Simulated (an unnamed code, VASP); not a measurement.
# Cross-check of InAs between VASP and the unnamed code

One calculation is typed for both programs; each brings its own data sets. How far apart do they land? The structure shown is the end of the unnamed-code relaxation below.

Method: plane waves, with VASP 6.6.1 beside it; LDA, in the unnamed code.

### 1. Set-up

The structure is cubic, space group F-43m (No. 216). The conventional cell has a = 5.818 Å, b = 5.818 Å, c = 5.818 Å, α = 90.00°, β = 90.00°, γ = 90.00°. Nearest to As lie 4 In at 2.52 Å. In has 4 As at 2.52 Å nearest. Farther neighbours are not listed.

### 2. The unnamed code: relaxation, LDA

The unnamed code runs on its PAW soft_1 files.

This run makes the geometry at which the two programs are then compared.

The input, input.yaml:

```yaml
crystal:
  lattice:
    - [-0.0005491568, 2.9085414706, 2.9085414706]
    - [2.9085414706, -0.0005491568, 2.9085414706]
    - [2.9085414706, 2.9085414706, -0.0005491568]
  atoms:
    - { symbol: As, position: [0.7499729673, 0.7499729673, 0.7499729673] }
    - { symbol: In, position: [2.70327e-05, 2.70327e-05, 2.70327e-05] }
kpoints:
  mp_grid: { grid: [12, 12, 12], shift: [0.5, 0.5, 0.5] }
hamiltonian:
  xc: lda
  pseudopotentials: { kind: paw, paw: { folder: soft_1 }, xc_functional: pbe }
scf:
  occupations: { method: gaussian, width: 0.015 }
output:
  forces: true
  stress: true
  eigenvalues: true
relax:
  adjacent_minimum: "off"
  f_tol: 0.001
  max_steps: 60
  cell: { stress_tol: 0.01, fix: [volume] }
```

On the command line:

```console
dft run input.yaml --threads 4 --pin off --max-ram 10240MiB --backend cpu --events-out ev --progress --plain --runs-dir out
```

Numbers of over 12 decimals in the logs are rounded to 6 here.

What it wrote:

```text
Engine: dft, x86_64-unknown-linux-gnu
Pseudopotentials: kind: paw
Pseudopotential: As, paw, valence charge 15, recommended cutoff 420 eV (normal), soft_1/As.paw
Pseudopotential: In, paw, valence charge 13, recommended cutoff 420 eV (normal), soft_1/In.paw
Functional definition: SPW92
  exchange = slater_x
  correlation = pw_c
Crystal: 2 atoms, lattice volume = 49.224 Å³
Basis set: ecut = 420 eV, 941 PW (Γ)
Bands: 18, of which v1, the nominal top of the filled ones, is band 14 counted from 1 (13 counted from 0)
Symmetry: 6 space group operations
Space group: R3m (ITA 160), of the structure as read, at distance tolerance 3.7e-5 Å
k-points: 182 of 1728 (time reversal used)
Non-local potential: As, projectors of the file, l = 0: 2, l = 1: 2, l = 2: 3, l = 3: 1
Non-local potential: In, projectors of the file, l = 0: 2, l = 1: 2, l = 2: 2, l = 3: 1
PAW form: soft (Blöchl's): semilocal exchange-correlation on the pseudo side does not see the compensation charge
PAW frozen core: As, regenerated for the run's functional, and the local potential with it (the file was generated under x = pbe(κ = 0.804, μ = 0.219515), c = pbe(β = 0.066725))
PAW frozen core: In, regenerated for the run's functional, and the local potential with it (the file was generated under x = pbe(κ = 0.804, μ = 0.219515), c = pbe(β = 0.066725))
PAW one-centre angular grid: As, 590 points (default); XC on 64 Gauss nodes
PAW one-centre angular grid: In, 590 points (default); XC on 64 Gauss nodes
Initial density: superposition of atomic densities (chi_scale 0.1, normalization cell, long waves kept (reshape's long-wave potential 0.00 eV rms))
Initial wavefunctions: pseudopotential atomic-orbital guess
Functional: x = slater, c = lda
SCF iter   1: F=—  HF=-10231.327046 eV  |F-HF|=—  |Δ(HF+E_count)|=         —  Δρ=3.19e-2  dr2=4.51e-1  ethr=3.10e-3  ⟨swp⟩=6.0  Hψ=16943  notcnv=0
preconditioner: auto → none  [insulator: Δε(μ)=0.777 eV  Ē_g=15.199 eV  σ=0.015 eV  W_gap=1.00  n_scr=14 (ndim 8)  ℏωp=22.5 eV  f_vac=0.000  D(μ)=0.00/eV (n_scr^D=0)  ε∞_Penn≈3.2]
SCF iter   2: F=—  HF=-10231.196087 eV  |F-HF|=—  |Δ(HF+E_count)|=   1.31e-1  Δρ=1.41e-2  dr2=6.97e-2  ethr=1.61e-3  ⟨swp⟩=2.0  Hψ=5463  notcnv=0
SCF iter   3: F=—  HF=-10231.180879 eV  |F-HF|=—  |Δ(HF+E_count)|=   1.52e-2  Δρ=2.85e-3  dr2=7.47e-3  ethr=2.49e-4  ⟨swp⟩=2.3  Hψ=6620  notcnv=0
SCF iter   4: F=—  HF=-10231.177293 eV  |F-HF|=—  |Δ(HF+E_count)|=   3.59e-3  Δρ=8.17e-4  dr2=1.42e-4  ethr=2.67e-5  ⟨swp⟩=3.0  Hψ=7179  notcnv=0
SCF iter   5: F=—  HF=-10231.177334 eV  |F-HF|=—  |Δ(HF+E_count)|=   4.09e-5  Δρ=1.84e-4  dr2=5.37e-6  ethr=5.07e-7  ⟨swp⟩=3.0  Hψ=6541  notcnv=0
SCF iter   6: F=—  HF=-10231.177340 eV  |F-HF|=—  |Δ(HF+E_count)|=   5.83e-6  Δρ=3.95e-5  dr2=6.13e-7  ethr=1.92e-8  ⟨swp⟩=2.0  Hψ=5787  notcnv=0
SCF iter   7: F=-10231.177339 eV  HF=-10231.177339 eV  |F-HF|=2.09e-8  |Δ(HF+E_count)|=   3.21e-7  Δρ=6.69e-6  dr2=1.15e-8  ethr=3.57e-10  ⟨swp⟩=6.0  Hψ=15191  notcnv=0
SCF 1 converged in 7 iterations: F = -10231.177339 eV  dr2 = 1.15e-8
  greatest PAW one-centre occupation: 0.999 electrons in one spin orbital (limit 2), on the As atom at site 0 (counted from 0), in its partial waves of l = 2
relax step   1: F+E_penalty+E_count = -10231.17733940 eV  Δ(F+E_penalty+E_count) = +0.000e0 eV  max|allowed force component| = 1.514e-4 eV/Å  Δτ_max = 0.0000 Å  P = +8.119 GPa  Ω = 49.224 Å³  fix = [volume]  reactions: volume +8.119 GPa  (7 SCF iters, dr2 threshold 1.00e-7 eV, accepted)
Initial density: handed on by an earlier stage of this run
Initial wavefunctions: pseudopotential atomic-orbital guess (no wavefunctions were taken with the density)
iter 1 solved again at ethr=1.28e-7 eV; its pass at ethr=3.10e-3 eV (dr2=3.57e-5 eV) is discarded
SCF iter   1: F=—  HF=-10231.177338 eV  |F-HF|=—  |Δ(HF+E_count)|=         —  Δρ=6.68e-6  dr2=1.18e-8  ethr=1.28e-7  ⟨swp⟩=3.1  Hψ=26130  notcnv=0
eigensolver tolerance schedule: the retry pair's looser diagonalisation over-reported the residual by 3029.51 of it (diagonalisation noise at 0.14 of the residual, at the tolerance the schedule requests for it); recorded, not acted on — ethr = c·dr2/N_el stays at c = 1.0e-1
preconditioner: auto → none  [insulator: Δε(μ)=0.660 eV  Ē_g=15.179 eV  σ=0.015 eV  W_gap=1.00  n_scr=14 (ndim 8)  ℏωp=22.5 eV  f_vac=0.056  D(μ)=0.00/eV (n_scr^D=0)  ε∞_Penn≈3.2]
SCF iter   2: F=—  HF=-10231.177339 eV  |F-HF|=—  |Δ(HF+E_count)|=   1.41e-6  Δρ=3.03e-6  dr2=2.20e-9  ethr=4.21e-11  ⟨swp⟩=3.0  Hψ=6442  notcnv=0
SCF iter   3: F=—  HF=-10231.177339 eV  |F-HF|=—  |Δ(HF+E_count)|=  3.38e-10  Δρ=1.19e-6  dr2=2.74e-10  ethr=7.86e-12  ⟨swp⟩=2.0  Hψ=5818  notcnv=0
SCF iter   4: F=—  HF=-10231.177339 eV  |F-HF|=—  |Δ(HF+E_count)|=  5.46e-11  Δρ=2.46e-7  dr2=3.60e-11  ethr=9.79e-13 (applied; sched 1.00e-12)  ⟨swp⟩=2.0  Hψ=5823  notcnv=0
SCF iter   5: F=-10231.177339 eV  HF=-10231.177339 eV  |F-HF|=0.00e0  |Δ(HF+E_count)|=  1.46e-11  Δρ=3.24e-8  dr2=3.39e-13  ethr=1.00e-12  ⟨swp⟩=4.0  Hψ=14588  notcnv=0
SCF 2 converged in 5 iterations: F = -10231.177339 eV  dr2 = 3.39e-13
relax step   2: F+E_penalty+E_count = -10231.17733942 eV  Δ(F+E_penalty+E_count) = -1.058e-8 eV  max|allowed force component| = 1.514e-4 eV/Å  Δτ_max = 0.0000 Å  P = +8.119 GPa  Ω = 49.224 Å³  fix = [volume]  reactions: volume +8.119 GPa  stress off target by 3.59e-3 GPa on what of the cell is left free  SCF on the basis re-selected at this cell (its energy is not comparable with the rows above)  (5 SCF iters)
basis re-selected at this cell: Δ(F+E_penalty+E_count) = -1.058e-8 eV, ΔP = -0.000 GPa vs the last step (what re-selecting the basis moved, of the pressure what is left beyond the Pulay correction that the steps carried, after the strain that the cell walked since its last selection, with what the two solves' SCF thresholds leave and, on support functions, any second-order correction that the steps lacked; it is no m [...]
SCF converged after 5 iterations
Free energy (F): -10231.177339 eV
Harris-Foulkes:  -10231.177339 eV  (|F-HF|=0.00e0)
Internal energy: -10231.177339 eV  (E = F + TS)
E sigma→0 (E₀):  -10231.177339 eV
Fermi energy:    9.298218 eV
--- Per-component energies (eV) ---
  E_band       = -288.972083
  E_kinetic    = 322.360544
  E_local      = -3327.989503  (includes V_loc(G=0)·N_el)
  E_nonlocal   = -59.296387
  E_hartree    = 1670.266024
  E_xc         = -214.080273
  E_vxc        = -166.914517  (∫ρ·V_xc dr)
  E_paw        = -6002.115758  (= ΣΔE_a)
  E_vpaw       = -397.664325  (= ΣTr[D̂ρ^β])
  E_aug_tail   = 0.000042  (compensation charges beyond the density's cutoff)
  E_ewald      = -2622.681792
  E_core_change = 2.359764  (= ΣΔE_core)
  E_smearing   = -0.000000  (= −TS)
  E_closure    = 0.000000  (closes the sum)
  Σ components = -10231.177339   (vs F -10231.177339, Δ=0.00e0)
--- Forces (eV/Å), atoms counted from 1 ---
  atom   1  As     0.00015140     0.00015140     0.00015140
  atom   2  In    -0.00015141    -0.00015141    -0.00015141
  max |Σ_I F_I| component: 1.04e-8 eV/Å
--- Stress (GPa, compression-positive) ---
        8.118862       0.001794       0.001794
        0.001794       8.118862       0.001794
        0.001794       0.001794       8.118862
  P = ⅓ Tr σ = 8.1189 GPa (81.189 kbar)
--- Band table (eV; the first three rows and the last of 182) ---
  k-point 0: bands = [... 10 lower, -3.7364, 8.4436, 8.9682, 8.9682, 9.6280, 12.8808, 12.9124, 12.9124]
  k-point 1: bands = [... 10 lower, -3.6157, 7.4506, 8.6420, 8.9110, 10.2917, 12.8617, 13.0110, 13.3411]
  k-point 2: bands = [... 10 lower, -3.3291, 6.0970, 8.2869, 8.6680, 10.5892, 13.2830, 13.3280, 13.8611]
  k-point 181: bands = [... 10 lower, -1.8322, 2.5689, 7.2123, 7.7162, 10.6115, 13.4040, 13.8984, 16.1708]
--- Relaxed structure (1 steps of the walk, 1 accepted, 1 SCFs on fresh bases) ---
  F+E_penalty+E_count = -10231.17733942 eV   max|allowed force component| = 1.514e-4 eV/Å   (the final SCF, on the basis selected at the relaxed cell)
  cell:  # Å, volume = 49.2242 Å³
    - [-0.0005491568, 2.9085414706, 2.9085414706]
    - [2.9085414706, -0.0005491568, 2.9085414706]
    - [2.9085414706, 2.9085414706, -0.0005491568]
  atoms:
    - { symbol: As, position: [0.749973, 0.749973, 0.749973] }
    - { symbol: In, position: [2.70327e-5, 2.70327e-5, 2.70327e-5] }
```

Elapsed: 6.6 s, on 4 threads of AMD EPYC 7B13 (Zen 3), shared host; peak memory 0.53 GiB.

(Part 1 of 3 ends here.)

[Lines on the potential files, build, host, timing and source positions are cut from VASP's logs without a mark.]

[Logs are printed without paths, hosts, clocks, repeated set-up lines and the standing remarks that a program may print on its own settings, such as how far it seeks lower states.]

[Hosts, paths, dates, database ids (printed as entryN), source tags and the programs' standing remarks are cut or masked in the printed files.]

[VASP runs that did not converge can be left out without a line of their own.]
